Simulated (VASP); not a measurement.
# MgSc (P4mm) in VASP: notebook

The runs below take MgSc through single point, with r2SCAN.

Everything below comes from runs of VASP 6.6.1. Logs are shortened: lines on timing, memory, paths and dates and some standing lists are left out, and cuts for length are marked.

**1. The cell of the first run**

Symmetry: P4mm, No. 99, tetragonal system. The conventional cell has a = 3.596 Å, b = 3.596 Å, c = 3.596 Å, α = 90.00°, β = 90.00°, γ = 90.00°. Mg (site symmetry 4mm) has 8 Sc at 3.07 to 3.16 Å and 6 Mg at 3.60 Å within 4.0 Å. Within 4.0 Å of Sc (site symmetry 4mm) lie 8 Mg at 3.07 to 3.16 Å and 6 Sc at 3.60 Å.

**2. Single point, r2SCAN**

POSCAR

```
MgSc
1.0
    3.5964512400      0.0000000000      0.0000000000
    0.0000000000      3.5964512400      0.0000000000
    0.0000000000      0.0000000000      3.5964512400
Mg Sc
1 1
Direct
    0.0000000000      0.0000000000      0.0000000000
    0.5000000000      0.5200000000      0.5000000000
```

INCAR.step1

```
PREC = Accurate
ENCUT = 520
ISMEAR = 1
SIGMA = 0.1
LREAL = F
LASPH = T
NELM = 60
NBANDS = 14
GGA = PE
ALGO = Normal
EDIFF = 1E-4
LWAVE = T
LCHARG = F
```

INCAR.step2

```
PREC = Accurate
ENCUT = 520
EDIFF = 1E-7
ISMEAR = 1
SIGMA = 0.1
LREAL = F
LASPH = T
NELM = 60
ALGO = Normal
ISIF = 2
LWAVE = F
LCHARG = F
METAGGA = R2SCAN
LMIXTAU = T
NBANDS = 14
ISTART = 1
```

KPOINTS

```
regular mesh
0
Gamma
  5 5 5
```

Potentials or basis: VASP PAW PBE potentials, release 64 (Mg, Sc_sv).

Run with:

```console
> cat potpaw_PBE.64/Mg/POTCAR potpaw_PBE.64/Sc_sv/POTCAR > POTCAR
> cp INCAR.step1 INCAR
> mpirun -np 1 vasp_std > vasp.out
> cp INCAR.step2 INCAR
> mpirun -np 1 vasp_std > vasp.out
```

OUTCAR:

```text
PREC = Accurate
   ENCUT = 520
   EDIFF = 1E-7
   ISMEAR = 1
   LREAL = F
   LASPH = T
   NELM = 60
   ISIF = 2
   METAGGA = R2SCAN
   ISTART = 1

 ion  position               nearest neighbor table
   1  0.000  0.000  0.000-   2 3.07   2 3.07   2 3.07   2 3.07   2 3.16   2 3.16   2 3.16   2 3.16

   2  0.500  0.520  0.500-   1 3.07   1 3.07   1 3.07   1 3.07   1 3.16   1 3.16   1 3.16   1 3.16

  LATTYP: Found a simple cubic cell.
 ALAT       =     3.5964512400

  Lattice vectors:

 A1 = (   3.5964512400,   0.0000000000,   0.0000000000)
 A2 = (   0.0000000000,   3.5964512400,   0.0000000000)
 A3 = (   0.0000000000,   0.0000000000,   3.5964512400)

Analysis of symmetry for initial positions (statically):
=====================================================================
 Subroutine PRICEL returns:
 Original cell was already a primitive cell.

 Routine SETGRP: Setting up the symmetry group for a
 simple cubic supercell.

 Subroutine GETGRP returns: Found  8 space group operations
 (whereof  8 operations were pure point group operations)
 out of a pool of 48 trial point group operations.

The static configuration has the point symmetry C_4v.

Analysis of symmetry for dynamics (positions and initial velocities):
=====================================================================
 Subroutine PRICEL returns:
 Original cell was already a primitive cell.

 Routine SETGRP: Setting up the symmetry group for a
 simple cubic supercell.

 Subroutine GETGRP returns: Found  8 space group operations
 (whereof  8 operations were pure point group operations)
 out of a pool of 48 trial point group operations.

The dynamic configuration has the point symmetry C_4v.

 Subroutine INISYM returns: Found  8 space group operations
 (whereof  8 operations are pure point group operations),
 and found     1 'primitive' translations

----------------------------------------------------------------------------------------

                                     Primitive cell

  volume of cell :      46.5182

  direct lattice vectors                    reciprocal lattice vectors
     3.596451240  0.000000000  0.000000000     0.278051872  0.000000000  0.000000000
     0.000000000  3.596451240  0.000000000     0.000000000  0.278051872  0.000000000
     0.000000000  0.000000000  3.596451240     0.000000000  0.000000000  0.278051872

  length of vectors
     3.596451240  3.596451240  3.596451240     0.278051872  0.278051872  0.278051872

  position of ions in fractional coordinates (direct lattice)
     0.000000000  0.000000000  0.000000000
     0.500000000  0.520000000  0.500000000

  ion indices of the primitive-cell ions
   primitive index   ion index
                 1           1
                 2           2

----------------------------------------------------------------------------------------

 KPOINTS: regular mesh

Automatic generation of k-mesh.
 Grid dimensions read from file:
 generate k-points for:    5    5    5

 Generating k-lattice:

  Cartesian coordinates                     Fractional coordinates (reciprocal lattice)
     0.055610374  0.000000000  0.000000000     0.200000000  0.000000000  0.000000000
     0.000000000  0.055610374  0.000000000     0.000000000  0.200000000  0.000000000
     0.000000000  0.000000000  0.055610374     0.000000000  0.000000000  0.200000000

  Length of vectors
     0.055610374  0.055610374  0.055610374

  Shift w.r.t. Gamma in fractional coordinates (k-lattice)
     0.000000000  0.000000000  0.000000000

 Subroutine IBZKPT returns following result:
 ===========================================

 Found     18 irreducible k-points:

 Following reciprocal coordinates:
            Coordinates               Weight
  0.000000  0.000000  0.000000      1.000000
  0.200000  0.000000  0.000000      4.000000
  0.000000  0.200000  0.000000      2.000000
  0.400000  0.000000  0.000000      4.000000
  0.000000  0.400000  0.000000      2.000000
  0.200000  0.200000  0.000000      8.000000
[... 10 lines left out ...]
  0.400000  0.200000  0.400000      8.000000
  0.400000  0.400000  0.400000      8.000000
   k-points           NKPTS =     18   k-points in BZ     NKDIM =     18   number of bands    NBANDS=     14
   number of dos      NEDOS =    301   number of ions     NIONS =      2
   total plane-waves  NPLWV =  21952
   dimension x,y,z NGX =    28 NGY =   28 NGZ =   28
   dimension x,y,z NGXF=    56 NGYF=   56 NGZF=   56
   ions per type =               1   1
   NGX,Y,Z   is equivalent  to a cutoff of  12.94, 12.94, 12.94 a.u.
   NGXF,Y,Z  is equivalent  to a cutoff of  25.89, 25.89, 25.89 a.u.
 SYSTEM =  unknown system
   PREC   = accura    normal or accurate (medium, high low for compatibility)
   ISTART =      1    job   : 0-new  1-cont  2-samecut
   ICHARG =      0    charge: 1-file 2-atom 10-const
   ISPIN  =      1    spin polarized calculation?
   LNONCOLLINEAR =      F non collinear calculations
   LSORBIT =      F    spin-orbit coupling
   LASPH  =      T    aspherical Exc in radial PAW
   ENCUT  =  520.0 eV  38.22 Ry    6.18 a.u.   6.69  6.69  6.69*2*pi/ulx,y,z
   NELM   =     60;   NELMIN=  2; NELMDL=  0     # of ELM steps
   EDIFF  = 0.1E-06   stopping-criterion for ELM
   LREAL  =      F    real-space projection
   EDIFFG = 0.1E-05   stopping-criterion for IOM
   NSW    =      0    number of steps for IOM
   IBRION =     -1    ionic relax: 0-MD 1-quasi-New 2-CG
   NFREE  =      0    steps in history (QN), initial steepest desc. (CG)
   ISIF   =      2    stress and relaxation
   ISYM   =      2    0-nonsym 1-usesym 2-fastsym
   POTIM  = 0.5000    time-step for ionic-motion
   TEBEG  =    0.0;   TEEND  =   0.0 temperature during run
   PSTRESS=    0.0 pullay stress
   NELECT =      13.0000    total number of electrons
   NUPDOWN=      -1.0000    fix difference up-down
   EMIN   =  10.00;   EMAX   =-10.00  energy-range for DOS
   EFERMI =   0.00;   METHOD = LEGACY
   ISMEAR =     1;   SIGMA  =   0.10  broadening in eV -4-tet -1-fermi 0-gaus
   EFERMI_NEDOS =   21; number of points for ismear=-14 and -15
   IALGO  =     38    algorithm
   IMIX   =      4    mixing-type and parameters
     AMIX     =   0.40;   BMIX     =  1.00
     AMIX_MAG =   1.60;   BMIX_MAG =  1.00
  volume/ion in A,a.u.               =      23.26       156.96
  Fermi-wavevector in a.u.,A,eV,Ry     =   1.070324  2.022618 15.586734  1.145593
  Thomas-Fermi vector in A             =   2.206030
   LORBIT       =      0    0 simple, 1 ext, 2 COOP (PROOUT), +10 PAW based schemes
   METAGGA = R2SCAN    functional components
   LHFCALC =     F    Hartree Fock is set to
   AEXX    =    0.0000 exact exchange contribution
   IVDW    =     0    specifies the selected vdW correction
   LEPSILON=     F    determine dielectric tensor
   LRPA    =     F    only Hartree local field effects (RPA)
 non-spin polarized calculation
 Methfessel and Paxton  Order N= 1 SIGMA  =   0.10
  energy-cutoff  :      520.00
  volume of cell :       46.52
 maximum number of plane-waves:      1269
 NGX is ok and might be reduce to    28
   NGX = 13   NGY = 13   NGZ = 13

 number of electron      12.9999996 magnetization

 Free energy of the ion-electron system (eV)
  ---------------------------------------------------
  ext. energy  EPLUGINS =         0.00000000
  ---------------------------------------------------
  free energy    TOTEN  =       -15.65455287 eV

  energy without entropy =      -15.65430167  energy(sigma->0) =      -15.65446914

 E-fermi :   3.1223     XC(G=0):  -9.9461

 val. band max:        3.0746726975   @ k =   0.2000   0.2000   0.2000
 cond. band min:       3.2570854971   @ k =   0.0000   0.2000   0.0000
 fundamental gap:      0.1824127996
 Fermi energy:         3.1223053627

 k-point     1 :       0.0000    0.0000    0.0000
  band No.  band energies     occupation
      1     -48.8438      2.00000
      2     -26.4457      2.00000
      3     -26.4449      2.00000
      4     -26.4449      2.00000
      5      -3.2153      2.00000
      6       3.0524      1.91917
      7       3.0537      1.90974
      8       5.7788      0.00000
      9       5.7795      0.00000
     10       5.7795      0.00000
     11       8.6049      0.00000
     12       8.6049      0.00000
     13       8.6089      0.00000
     14      11.9116      0.00000

 k-point     2 :       0.2000    0.0000    0.0000
  band No.  band energies     occupation
      1     -48.8417      2.00000
      2     -26.4755      2.00000
      3     -26.4431      2.00000
      4     -26.4423      2.00000
      5      -2.6848      2.00000
      6       2.7010      2.00000
      7       3.2582     -0.06632
      8       5.2589      0.00000
      9       5.2622      0.00000
     10       5.8264      0.00000
     11       7.0570      0.00000
     12       9.5395      0.00000
     13       9.5464      0.00000
     14      11.3789      0.00000

 k-point     3 :       0.0000    0.2000    0.0000
  band No.  band energies     occupation
      1     -48.8417      2.00000
      2     -26.4763      2.00000
      3     -26.4423      2.00000
      4     -26.4423      2.00000
      5      -2.6851      2.00000
      6       2.7012      2.00000
      7       3.2571     -0.06699
      8       5.2612      0.00000
      9       5.2612      0.00000
     10       5.8253      0.00000
     11       7.0616      0.00000
     12       9.5380      0.00000
     13       9.5380      0.00000
     14      11.3828      0.00000
[... 222 lines left out ...]
 k-point    17 :       0.4000    0.2000    0.4000
  band No.  band energies     occupation
      1     -48.8308      2.00000
      2     -26.5119      2.00000
      3     -26.5113      2.00000
      4     -26.4609      2.00000
      5       0.7085      2.00000
      6       2.3625      2.00000
      7       2.5637      2.00000
      8       3.9115     -0.00000
      9       4.9739     -0.00000
     10       5.0992     -0.00000
     11       6.7833      0.00000
     12       8.0655      0.00000
     13       9.0159      0.00000
     14      10.5432      0.00000

 k-point    18 :       0.4000    0.4000    0.4000
  band No.  band energies     occupation
      1     -48.8274      2.00000
      2     -26.5071      2.00000
      3     -26.5063      2.00000
      4     -26.5060      2.00000
      5       1.5051      2.00000
      6       2.3564      2.00000
      7       2.3574      2.00000
      8       5.0148     -0.00000
      9       5.2670      0.00000
     10       5.2684      0.00000
     11       7.3894      0.00000
     12       7.3919      0.00000
     13       7.6149      0.00000
     14      10.4374      0.00000

------------------------ aborting loop because EDIFF is reached ----------------------------------------

  FORCE on cell =-STRESS in cart. coord.  units (eV):
  Direction    XX          YY          ZZ          XY          YZ          ZX
  --------------------------------------------------------------------------------------
  -------------------------------------------------------------------------------------
  Total        0.0169008     -0.0116834      0.0169008      0.0000000      0.0000000     -0.0000000
  in kB        0.5820960     -0.4023982      0.5820960      0.0000000      0.0000000     -0.0000000
  external PRESSURE =       0.2539312 kB  Pullay stress =       0.0000000 kB

 VOLUME and BASIS-vectors are now :
 -----------------------------------------------------------------------------
  energy-cutoff  :      520.00
  volume of cell :       46.52
      direct lattice vectors                 reciprocal lattice vectors
     3.596451240  0.000000000  0.000000000     0.278051872  0.000000000  0.000000000
     0.000000000  3.596451240  0.000000000     0.000000000  0.278051872  0.000000000
     0.000000000  0.000000000  3.596451240     0.000000000  0.000000000  0.278051872

 POSITION                                       TOTAL-FORCE (eV/Angst)
 -----------------------------------------------------------------------------------
      0.00000      0.00000      0.00000        -0.000000      0.302321      0.000000
      1.79823      1.87015      1.79823         0.000000     -0.302321     -0.000000
 -----------------------------------------------------------------------------------
    total drift:                                0.000000      0.000663      0.000000

  FREE ENERGIE OF THE ION-ELECTRON SYSTEM (eV)
  ---------------------------------------------------
  free  energy   TOTEN  =       -15.6545528731 eV

  energy  without entropy=      -15.6543016680  energy(sigma->0) =      -15.65446914
```

It took 23 s on 1 thread of Intel Xeon 6975P-C (Granite Rapids), shared host; peak memory 0.16 GiB.

What came out:

| Property | Result |
| --- | --- |
| Free energy | -15.6546 eV |
| Pressure | 0.0 GPa |
| Largest force | 0.302 eV/Å |

Forces on the atoms (eV/Å):
```
Mg   0.000  0.302  0.000
Sc   0.000 -0.302  0.000
```

Stress tensor (GPa, compression positive):
```
 0.06  0.00  0.00
 0.00 -0.04  0.00
 0.00  0.00  0.06
```

Caveat: the PAW data sets were made with another functional, which shifts forces and pressure a little.

**3. Single point, r2SCAN**

POSCAR, as its differences from that of step 2:

```diff
@@ -9,2 +9,2 @@
     0.0000000000      0.0000000000      0.0000000000
-    0.5000000000      0.5200000000      0.5000000000
+    0.5000000000      0.5250000000      0.5000000000
```

INCAR.step1

```
ALGO     = Normal         # electronic algorithm
EDIFF    = 1E-4           # SCF threshold, eV
ENCUT    = 520            # plane-wave cutoff, eV
GGA      = PE             # functional
ISMEAR   = 1              # smearing method
LASPH    = True           # aspherical terms in the spheres
LCHARG   = False          # write CHGCAR
LREAL    = False          # projectors in reciprocal space
LWAVE    = True           # write WAVECAR
NBANDS   = 14             # bands
NELM     = 100            # most SCF steps
PREC     = Accurate       # precision mode
SIGMA    = 0.1            # smearing width, eV
```

INCAR.step2

```
ALGO     = Normal         # electronic algorithm
EDIFF    = 1E-6           # SCF threshold, eV
ENCUT    = 520            # plane-wave cutoff, eV
ISIF     = 2              # what is computed and relaxed
ISMEAR   = 1              # smearing method
ISTART   = 1            
LASPH    = True           # aspherical terms in the spheres
LCHARG   = False          # write CHGCAR
LMIXTAU  = True         
LREAL    = False          # projectors in reciprocal space
LWAVE    = False          # write WAVECAR
METAGGA  = R2SCAN         # meta-GGA
NBANDS   = 14             # bands
NELM     = 100            # most SCF steps
PREC     = Accurate       # precision mode
SIGMA    = 0.1            # smearing width, eV
```

KPOINTS

```
k-points
0
Gamma
  5 5 5
```

Potentials or basis: VASP PAW PBE potentials, release 64 (Mg, Sc_sv).

Run with:

```console
> cat potpaw_PBE.64/Mg/POTCAR potpaw_PBE.64/Sc_sv/POTCAR > POTCAR
> cp INCAR.step1 INCAR
> mpirun -np 1 vasp_std > vasp.out
> cp INCAR.step2 INCAR
> mpirun -np 1 vasp_std > vasp.out
```

Run time: 22 s. Hardware: 1 thread of Intel Xeon 6975P-C (Granite Rapids), shared host; peak memory 0.16 GiB.

Results (log left out):

* Free energy: -15.6484 eV
* Pressure: 0.1 GPa
* Largest force: 0.378 eV/Å

Forces on the atoms (eV/Å):
```
Mg   0.000  0.378  0.000
Sc   0.000 -0.378  0.000
```

Stress tensor (GPa, compression positive):
```
 0.11  0.00  0.00
 0.00 -0.04  0.00
 0.00  0.00  0.11
```

Levels at points of the mesh, in eV from the Fermi level:
```tsv
k point	band 4	band 5	band 6	band 7	band 8	band 9
(0.00, 0.00, 0.00)	-29.57	-6.34	-0.07	-0.07	2.66	2.66
```

Caveat: the PAW data sets were made with another functional, which shifts forces and pressure a little.
